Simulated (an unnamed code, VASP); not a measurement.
**YSi in two plane-wave programs**

One calculation is typed for both programs; each brings its own data sets and cutoff. How far apart do they land? The cell comes out of the VASP series on this material, whose earlier steps may have relaxed, scaled or displaced it; both programs get it as it stands.

Main program and level: unnamed code; plane waves, with VASP 6.6.1 beside it; relaxation of cell and atoms at PBEsol with D3(BJ).

## (1) Starting point

It takes space group Cmcm (No. 63, orthorhombic). Conventional cell: a = 4.188 Å, b = 10.338 Å, c = 3.763 Å, α = 90.00°, β = 90.00°, γ = 90.00°. Nearest to Y lie 7 Si at 2.89 to 3.07 Å. Nearest to Si lie 2 Si at 2.46 Å and 7 Y at 2.89 to 3.07 Å. Farther neighbours are not listed.

As a file:

```cif
data_structure
_symmetry_space_group_name_H-M 'P 1'
_symmetry_Int_Tables_number 1
_cell_length_a 5.5772
_cell_length_b 5.5772
_cell_length_c 3.7630
_cell_angle_alpha 90.000
_cell_angle_beta 90.000
_cell_angle_gamma 135.897
_cell_volume 81.46
loop_
_atom_site_label
_atom_site_type_symbol
_atom_site_fract_x
_atom_site_fract_y
_atom_site_fract_z
_atom_site_occupancy
Y1 Y 0.85904 0.14096 0.25000 1
Y2 Y 0.14096 0.85904 0.75000 1
Si3 Si 0.57630 0.42370 0.25000 1
Si4 Si 0.42370 0.57630 0.75000 1
```

## (2) VASP: relaxation of cell and atoms, PBEsol with D3(BJ)

The relaxed volume is the usual yardstick between codes: its relative difference is about their pressure difference at one cell divided by the bulk modulus.

Lines of VASP's logs that name or quote its potential files are left out.

Input file INCAR:

```
SYSTEM = YSi
PREC = Accurate
ENCUT = 450
EDIFF = 1E-06
NELM = 100
ISMEAR = 1
SIGMA = 0.15
LREAL = .FALSE.
ALGO = Normal
GGA = PS
IVDW = 12
NBANDS = 21
LORBIT = 11
LWAVE = .FALSE.
LCHARG = .FALSE.
KPAR = 4
IBRION = 2
NSW = 50
ISIF = 3
EDIFFG = -0.01
```

Input file POSCAR:

```
YSi
1.0
    2.0939140474     -5.1692233008      0.0000000000
    2.0939140474      5.1692233008      0.0000000000
    0.0000000000      0.0000000000      3.7630233803
Y Si
2 2
Direct
    0.8590437016      0.1409562984      0.2500000000
    0.1409562984      0.8590437016      0.7500000000
    0.5762998703      0.4237001297      0.2500000000
    0.4237001297      0.5762998703      0.7500000000
```

Input file KPOINTS:

```
Automatic mesh
0
Gamma
10 10 10
0 0 0
```

PAW data sets: Y_sv and Si (PBE family, release 64).

On the command line:

```sh
> mpirun -np 4 vasp_std
```

Numbers of over 12 decimals in the logs are rounded to 6 here.

The log of the run:

```text
[banner, memory and clock lines left out]
running    4 mpi-ranks, on    1 nodes
 distrk:  each k-point on    1 cores,    4 groups
 distr:  one band on    1 cores,    1 groups

 POSCAR found type information on POSCAR Y Si
 POSCAR found :  2 types and       4 ions
|                                                                             |
|               ----> ADVICE to this user running VASP <----                  |
|                                                                             |
|     You enforced a specific xc type in the INCAR file but a different       |
|     [... a line on the potential file left out ...]
|     I HOPE YOU KNOW WHAT YOU ARE DOING!                                     |
|                                                                             |

 LDA part: xc-table for (Slater+PW92), standard interpolation
 POSCAR, INCAR and KPOINTS ok, starting setup
 FFT: planning ... GRIDC
 FFT: planning ... GRID_SOFT
 FFT: planning ... GRID
 WAVECAR not read
 entering main loop
       N       E                     dE             d eps       ncg     rms          rms(c)
DAV:   1     0.111172767702E+03    0.11117E+03   -0.13417E+04  7812   0.121E+03
DAV:   2    -0.201212400951E+02   -0.13129E+03   -0.12604E+03  9150   0.271E+02
DAV:   3    -0.297476692187E+02   -0.96264E+01   -0.94939E+01 13560   0.481E+01
DAV:   4    -0.301250001406E+02   -0.37733E+00   -0.37629E+00 10121   0.959E+00
DAV:   5    -0.301352507258E+02   -0.10251E-01   -0.10249E-01 11661   0.146E+00    0.449E+01
DAV:   6    -0.289358728967E+02    0.11994E+01   -0.27647E+00  9051   0.761E+00    0.307E+01
DAV:   7    -0.288905836512E+02    0.45289E-01   -0.22511E+00 11862   0.696E+00    0.505E+00
DAV:   8    -0.288230147130E+02    0.67569E-01   -0.61284E-01  8860   0.362E+00    0.138E+00
DAV:   9    -0.288220137687E+02    0.10009E-02   -0.27485E-02 11142   0.955E-01    0.317E-01
DAV:  10    -0.288218634543E+02    0.15031E-03   -0.14592E-03 11001   0.273E-01    0.945E-02
DAV:  11    -0.288218507739E+02    0.12680E-04   -0.86725E-05 11697   0.554E-02    0.508E-02
DAV:  12    -0.288218486404E+02    0.21335E-05   -0.14137E-05  9785   0.231E-02    0.178E-02
DAV:  13    -0.288218488809E+02   -0.24050E-06   -0.28006E-06  8013   0.105E-02
   1 F= -.30523271E+02 E0= -.30524405E+02  d E =-.305233E+02
 curvature:   0.00 expect dE= 0.000E+00 dE for cont linesearch  0.000E+00
 trial: gam= 0.00000 g(F)=  0.199E-05 g(S)=  0.792E-05 ort = 0.000E+00 (trialstep = 0.100E+01)
 search vector abs. value=  0.991E-05
 reached required accuracy - stopping structural energy minimisation
```

OUTCAR, selected parts (step 2):

```text
ion  position               nearest neighbor table
   1  0.859  0.141  0.250-   4 2.89   4 2.89   4 2.89   4 2.89   3 2.92   3 3.07   3 3.07   2 3.47
                             2 3.47   2 3.61   2 3.61   2 3.61   2 3.61
   2  0.141  0.859  0.750-   3 2.89   3 2.89   3 2.89   3 2.89   4 2.92   4 3.07   4 3.07   1 3.47
                             1 3.47   1 3.61   1 3.61   1 3.61   1 3.61
   3  0.576  0.424  0.250-   4 2.46   4 2.46   2 2.89   2 2.89   2 2.89   2 2.89   1 2.92   1 3.07
                             1 3.07
   4  0.424  0.576  0.750-   3 2.46   3 2.46   1 2.89   1 2.89   1 2.89   1 2.89   2 2.92   2 3.07
                             2 3.07

  LATTYP: Found a base centered orthorhombic cell.
 ALAT       =     4.1878280948
 B/A-ratio  =     2.4686893463
 C/A-ratio  =     0.8985620458

 Subroutine GETGRP returns: Found  8 space group operations
 (whereof  4 operations were pure point group operations)

The static configuration has the point symmetry C_2h.
 The point group associated with its full space group is D_2h.

 Found    186 irreducible k-points:

   k-points           NKPTS =    186   k-points in BZ     NKDIM =    186   number of bands    NBANDS=     21

   dimension x,y,z NGX =    40 NGY =   40 NGZ =   28
   dimension x,y,z NGXF=    80 NGYF=   80 NGZF=   56

   ENCUT  =  450.0 eV  33.07 Ry    5.75 a.u.   9.65  9.65  6.51*2*pi/ulx,y,z

   NELECT =      30.0000    total number of electrons

 k-points in reciprocal lattice and weights: Automatic mesh
   0.00000000  0.00000000  0.00000000       0.001
   0.10000000  0.00000000  0.00000000       0.004
   0.20000000  0.00000000  0.00000000       0.004
   0.30000000  0.00000000  0.00000000       0.004
   0.40000000  0.00000000  0.00000000       0.004
   0.50000000  0.00000000  0.00000000       0.002
   0.10000000  0.10000000  0.00000000       0.002
   0.20000000  0.10000000  0.00000000       0.004
   0.30000000  0.10000000  0.00000000       0.004
[...]
-0.40000000  0.40000000  0.50000000       0.002
   0.50000000  0.50000000  0.50000000       0.001

 average (electrostatic) potential at core
       1 -33.8611       2 -33.8611       3 -82.8526       4 -82.8526

 E-fermi :   5.8304

 k-point     1 :       0.0000    0.0000    0.0000
  band No.  band energies     occupation
    ...
     10      -0.1899      2.00000
     11       3.0674      2.00000
     12       3.5192      2.00000
     13       4.2517      2.00000
     14       4.4656      2.00000
     15       6.1083     -0.02500
     16       6.7227     -0.00000
     17       7.6895     -0.00000
     18       8.5504     -0.00000
     19       8.5588     -0.00000
    ...

 k-point     2 :       0.1000    0.0000    0.0000
  band No.  band energies     occupation
    ...
     10      -0.1260      2.00000
     11       2.5550      2.00000
     12       3.9445      2.00000
     13       4.1858      2.00000
     14       4.4960      2.00000
     15       6.2320     -0.00101
     16       6.4915     -0.00000
     17       7.3767     -0.00000
     18       7.9272     -0.00000
     19       8.9710      0.00000
    ...

 k-point     3 :       0.2000    0.0000    0.0000
  band No.  band energies     occupation
    ...
     10       0.0424      2.00000
     11       1.9999      2.00000
     12       3.9983      2.00000
     13       4.1974      2.00000
     14       4.3996      2.00000
     15       6.1539     -0.00933
     16       6.8103     -0.00000
     17       7.0282     -0.00000
     18       7.4440     -0.00000
     19       8.2807     -0.00000
    ...

 Edisp (eV)   -1.70142

  Total      -0.00747     0.00404    -0.02418     0.00000    -0.00000     0.00000
  in kB      -0.14700     0.07953    -0.47561     0.00000    -0.00000     0.00000
  external pressure =       -0.18 kB  Pullay stress =        0.00 kB

  energy-cutoff  :      450.00
  volume of cell :       81.46
      direct lattice vectors                 reciprocal lattice vectors
     2.093914047 -5.169223301  0.000000000     0.238787261 -0.096726330  0.000000000
     2.093914047  5.169223301  0.000000000     0.238787261  0.096726330  0.000000000
     0.000000000  0.000000000  3.763023380     0.000000000  0.000000000  0.265743765

 POSITION                                       TOTAL-FORCE (eV/Angst)
 -----------------------------------------------------------------------------------
      2.09391     -3.71195      0.94076         0.000000      0.001176     -0.000000
      2.09391      3.71195      2.82227         0.000000     -0.001176      0.000000
      2.09391     -0.78882      0.94076         0.000000     -0.004387      0.000000
      2.09391      0.78882      2.82227         0.000000      0.004387      0.000000
 -----------------------------------------------------------------------------------
    total drift:                               -0.000000     -0.000000     -0.000000

  FREE ENERGIE OF THE ION-ELECTRON SYSTEM (eV)
  ---------------------------------------------------
  free  energy   TOTEN  =       -30.5232708500 eV

  energy  without entropy=      -30.5266742097  energy(sigma->0) =      -30.52440530

 reached required accuracy - stopping structural energy minimisation

 total charge
# of ion       s       p       d       f       tot
--------------------------------------------------
    1        2.194   6.413   1.136   0.032   9.775
    2        2.194   6.413   1.136   0.032   9.775
    3        0.765   0.930   0.000   0.000   1.695
    4        0.765   0.930   0.000   0.000   1.695
--------------------------------------------------
tot          5.918  14.686   2.272   0.064  22.939

[... 3 further parts left out ...]
```

CONTCAR:

```
YSi
   1.00000000000000
     2.0939140474000002   -5.1692233007999997    0.0000000000000000
     2.0939140474000002    5.1692233007999997    0.0000000000000000
     0.0000000000000000    0.0000000000000000    3.7630233802999999
  Y               Si
     2     2
Direct
     0.8590437016000010    0.1409562983999990    0.2500000000000000
     0.1409562983999990    0.8590437016000010    0.7500000000000000
     0.5762998702999980    0.4237001297000020    0.2500000000000000
     0.4237001297000020    0.5762998702999980    0.7500000000000000
```

The run keeps the 8 symmetry operations of its start, so it cannot find a distortion of lower symmetry.

## (3) the unnamed code: relaxation of cell and atoms, PBEsol with D3(BJ)

The unnamed code runs on its default PAW (the set named soft_2) files.

The same cell, functional, mesh and smearing now go to the unnamed code, which takes its cutoff from its data sets.

Input file input.yaml:

```yaml
crystal:
  lattice:
    - [2.0939140474, -5.1692233008, 0.0]
    - [2.0939140474, 5.1692233008, 0.0]
    - [0.0, 0.0, 3.7630233803]
  atoms:
    - { symbol: "Y", position: [0.8590437016, 0.1409562984, 0.25] }
    - { symbol: "Y", position: [0.1409562984, 0.8590437016, 0.75] }
    - { symbol: Si, position: [0.5762998703, 0.4237001297, 0.25] }
    - { symbol: Si, position: [0.4237001297, 0.5762998703, 0.75] }
hamiltonian:
  xc: pbesol
  pseudopotentials: { kind: paw }
  dispersion: d3bj
kpoints:
  mp_grid: { grid: [10, 10, 10] }
scf:
  occupations: { method: methfessel_paxton, width: 0.15 }
relax:
  f_tol: 0.01
  max_steps: 60
  cell: { stress_tol: 0.05 }
output:
  forces: true
  stress: true
```

On the command line:

```sh
> dft run input.yaml --threads 4 --pin off --max-ram 9216MiB --backend cpu --events-out ev --progress --plain --runs-dir out
```

The log of the run:

```text
Engine: dft, aarch64-unknown-linux-gnu
Pseudopotentials: kind: paw
Pseudopotential: Y, paw, valence charge 11, recommended cutoff 420 eV (normal), Y.paw
Pseudopotential: Si, paw, valence charge 4, recommended cutoff 420 eV (normal), Si.paw
Functional definition: PBEsol
  exchange = pbesol_x
  correlation = pbesol_c
Crystal: 4 atoms, lattice volume = 81.461 Å³
Basis set: ecut = 420 eV, 1595 PW (Γ), exchange–correlation on 80×80×54 points (8 copies of the dense FFT grid, shifted against one another)
Bands: 19, of which v1, the nominal top of the filled ones, is band 15 counted from 1 (14 counted from 0)
Symmetry: 8 space group operations
Space group: Cmcm (ITA 63), of the structure as read, at distance tolerance 4.3e-5 Å
k-points: 186 of 1000
Non-local potential: Y, projectors of the file, l = 0: 3, l = 1: 2, l = 2: 2, l = 3: 1
Non-local potential: Si, projectors of the file, l = 0: 2, l = 1: 2, l = 2: 2
PAW form: soft (Blöchl's): semilocal exchange-correlation on the pseudo side does not see the compensation charge
PAW frozen core: Y, regenerated for the run's functional, and the local potential with it (the file was generated under x = pbe(κ = 0.804, μ = 0.219515), c = pbe(β = 0.066725))
PAW frozen core: Si, regenerated for the run's functional, and the local potential with it (the file was generated under x = pbe(κ = 0.804, μ = 0.219515), c = pbe(β = 0.066725))
PAW one-centre angular grid: Y, 590 points (default); XC on 64 Gauss nodes
PAW one-centre angular grid: Si, 110 points (default); XC on 64 Gauss nodes
Initial density: superposition of atomic densities (neutral atoms: chi_scale 0, normalization atom), corrected by the library's trained network
Initial wavefunctions: pseudopotential atomic-orbital guess
Functional: x = pbesol(κ = 0.804, μ = 0.123457), c = pbesol(β = 0.046)
SCF iter   1: F=—  HF=-8838.528983 eV  |F-HF|=—  |Δ(HF+E_count)|=         —  Δρ=2.95e-3  dr2=9.57e-3  ethr=1.77e-3  ⟨swp⟩=5.3  Hψ=17765  notcnv=0
preconditioner: auto → Kerker (q_TF=auto, 2.310 Å⁻¹)  [metal: Δε(μ)=0.020 eV  Ē_g=5.711 eV  σ=0.150 eV  W_gap=0.11  n_scr=12 (ndim 8)  ℏωp=15.4 eV  f_vac=0.000  D(μ)=1.48/eV (n_scr^D=8)]
SCF iter   2: F=—  HF=-8838.526753 eV  |F-HF|=—  |Δ(HF+E_count)|=   2.23e-3  S|Δr|=    0.00e0  Δρ=1.72e-3  dr2=3.41e-3  ethr=3.19e-5  ⟨swp⟩=1.8  Hψ=6053  notcnv=0
SCF iter   3: F=—  HF=-8838.526142 eV  |F-HF|=—  |Δ(HF+E_count)|=   6.10e-4  S|Δr|=    0.00e0  Δρ=2.26e-4  dr2=1.06e-4  ethr=1.14e-5  ⟨swp⟩=2.0  Hψ=4570  notcnv=0
SCF iter   4: F=—  HF=-8838.526116 eV  |F-HF|=—  |Δ(HF+E_count)|=   2.57e-5  S|Δr|=    0.00e0  Δρ=7.26e-5  dr2=6.20e-6  ethr=3.54e-7  ⟨swp⟩=2.0  Hψ=4578  notcnv=0
SCF iter   5: F=—  HF=-8838.526117 eV  |F-HF|=—  |Δ(HF+E_count)|=   3.10e-7  S|Δr|=    0.00e0  Δρ=1.28e-5  dr2=1.68e-7  ethr=2.07e-8  ⟨swp⟩=2.2  Hψ=4627  notcnv=0
SCF iter   6: F=-8838.526117 eV  HF=-8838.526117 eV  |F-HF|=9.06e-10  |Δ(HF+E_count)|=   1.15e-8  S|Δr|=    0.00e0  Δρ=1.97e-6  dr2=2.89e-9  ethr=3.33e-10  ⟨swp⟩=4.0  Hψ=11256  notcnv=0
SCF 1 converged in 6 iterations: F = -8838.526117 eV  dr2 = 2.89e-9
  greatest PAW one-centre occupation: 0.992 electrons in one spin orbital (limit 2), on the Y atom at site 1 (counted from 0), in its partial waves of l = 0
relax step   1: F+E_penalty+E_count = -8838.52611678 eV  Δ(F+E_penalty+E_count) = +0.000e0 eV  max|allowed force component| = 4.277e-3 eV/Å  Δτ_max = 0.0000 Å  P = +0.019 GPa  Ω = 81.461 Å³  (6 SCF iters, dr2 threshold 1.00e-7 eV, accepted)
[...]
relax step   2: F+E_penalty+E_count = -8838.52610871 eV  Δ(F+E_penalty+E_count) = +8.076e-6 eV  max|allowed force component| = 5.459e-3 eV/Å  Δτ_max = 0.0006 Å  P = -0.013 GPa  Ω = 81.483 Å³  energy of the carried Pulay correction = -2.448e-6 eV  (4 SCF iters, dr2 threshold 6.77e-9 eV, rejected (line search))
[...]
relax step   3: F+E_penalty+E_count = -8838.52612114 eV  Δ(F+E_penalty+E_count) = -4.356e-6 eV  max|allowed force component| = 8.121e-4 eV/Å  Δτ_max = 0.0003 Å  P = -0.001 GPa  Ω = 81.476 Å³  energy of the carried Pulay correction = -1.550e-6 eV  (5 SCF iters, accepted)
[...]
relax step   4: F+E_penalty+E_count = -8838.52612250 eV  Δ(F+E_penalty+E_count) = -1.361e-6 eV  max|allowed force component| = 8.113e-4 eV/Å  Δτ_max = 0.0000 Å  P = -0.000 GPa  Ω = 81.476 Å³  stress off target by 2.46e-3 GPa  SCF on the basis re-selected at this cell (its energy is not comparable with the rows above)  (3 SCF iters)
basis re-selected at this cell: Δ(F+E_penalty+E_count) = -1.361e-6 eV, ΔP = +0.000 GPa vs the last step (what re-selecting the basis moved, of the pressure what is left beyond the Pulay correction that the steps carried, after the strain that the cell walked since its last selection, with what the two solves' SCF thresholds leave and, on support functions, any second-order correction that the steps lacked; it is no m [...]
SCF converged after 3 iterations
Stability not checked: this state was not tested for a lower state beside it, because cold or Methfessel-Paxton smearing, or corrected tetrahedra, fill the levels in a way that the test cannot read (fill_not_monotonic; see scf.lower_state_search)
Free energy (F): -8838.526123 eV
Harris-Foulkes:  -8838.526123 eV  (|F-HF|=3.64e-12)
Internal energy: -8838.529530 eV  (E = F + TS)
E sigma→0 (E₀):  -8838.526974 eV
Entropy (-TS):   0.003407 eV (0.852 meV/atom)
Fermi energy:    11.099571 eV
--- Per-component energies (eV) ---
  E_band       = -150.047679
  E_kinetic    = 699.369408
  E_local      = -1140.746005  (includes V_loc(G=0)·N_el)
  E_nonlocal   = 154.860145
  E_hartree    = 373.770753
  E_xc         = -457.943697
  E_vxc        = -496.821098  (∫ρ·V_xc dr)
  E_paw        = -6544.883654  (= ΣΔE_a)
  E_vpaw       = -114.251595  (= ΣTr[D̂ρ^β])
  E_aug_tail   = 0.000018  (compensation charges beyond the density's cutoff)
  E_ewald      = -1921.615514
  E_disp       = -1.701651  (pairwise vdW)
  E_core_change = 0.360667  (= ΣΔE_core)
  E_smearing   = 0.003407  (= −TS)
  E_closure    = 0.000000  (closes the sum)
  Σ components = -8838.526123   (vs F -8838.526123, Δ=0.00e0)
--- Forces (eV/Å), atoms counted from 1 ---
  atom   1  Y      0.00000000     0.00081126     0.00000000
  atom   2  Y     -0.00000000    -0.00081126     0.00000000
  atom   3  Si     0.00000000    -0.00045702     0.00000000
  atom   4  Si    -0.00000000     0.00045702     0.00000000
  max |Σ_I F_I| component: 2.71e-19 eV/Å
--- Stress (GPa, compression-positive) ---
       -0.002462      -0.000000      -0.000000
       -0.000000      -0.001305       0.000000
       -0.000000       0.000000       0.002318
  P = ⅓ Tr σ = -0.0005 GPa (-0.005 kbar)
--- Relaxed structure (3 steps of the walk, 2 accepted, 1 SCFs on fresh bases) ---
  F+E_penalty+E_count = -8838.52612250 eV   max|allowed force component| = 8.113e-4 eV/Å   (the final SCF, on the basis selected at the relaxed cell)
  cell:  # Å, volume = 81.4759 Å³
    - [2.094304, -5.170250, 0.0]
    - [2.094304, 5.170250, 0.0]
    - [0.0, 0.0, 3.762253]
  atoms:
    - { symbol: Y, position: [0.859040, 0.140960, 0.25] }
    - { symbol: Y, position: [0.140960, 0.859040, 0.750000] }
    - { symbol: Si, position: [0.576327, 0.423673, 0.25] }
    - { symbol: Si, position: [0.423673, 0.576327, 0.750000] }
```

The job ended after 12 s (4 threads of Arm Neoverse V2, shared host; peak memory 0.56 GiB).

## (4) Side by side

Known differences besides the PAW data sets themselves: both relaxations stop at a tolerance, which leaves soft axes loose, and VASP keeps its plane-wave basis; the cutoff is 420 eV in the unnamed code and 450 eV in VASP; the unnamed code makes its cores anew for this functional, VASP keeps those of its PBE data sets; VASP leaves aspherical gradient terms in its spheres out (LASPH is not set), the unnamed code keeps them; the unnamed code adds a Pulay correction to the stress that steers its cell, VASP none. Total energies have different zeros and are not compared.

Both answers:

| quantity | unnamed code | VASP | difference |
| --- | --- | --- | --- |
| volume (Å³) | 81.48 | 81.46 | +0.02 % |
| edge a after relaxation, in the typed setting (Å) | 5.578 | 5.577 | +0.02 % |
| edge c after relaxation, in the typed setting (Å) | 3.762 | 3.763 | -0.02 % |

The walks stopped with 0.00 GPa left in the unnamed code and -0.02 GPa in VASP; each walk ends within a tolerance, so the volume difference is uncertain by about these residues over the bulk modulus, most in soft cells.

## (5) Outcome

* difference in edge a after relaxation, in the typed setting (relaxation of cell and atoms, PBEsol with D3(BJ)): 0.020 %

**Reading.** The difference in edge a after relaxation, in the typed setting is 0.020 % (relaxation of cell and atoms, PBEsol with D3(BJ)), within the 1.2 % picked in this series as the mark of a large difference, as far as the stopping tolerances let one tell. Differences of this kind measure data sets and numerical settings, not the functional's error against experiment.

[Lines on the potential files, build, host, timing and source positions are cut from VASP's logs without a mark.]

[Logs are printed without paths, hosts, clocks, repeated set-up lines and the standing remarks that a program may print on its own settings, such as how far it seeks lower states.]

[Hosts, paths, dates, database ids (printed as entryN), source tags and the programs' standing remarks are cut or masked in the printed files.]
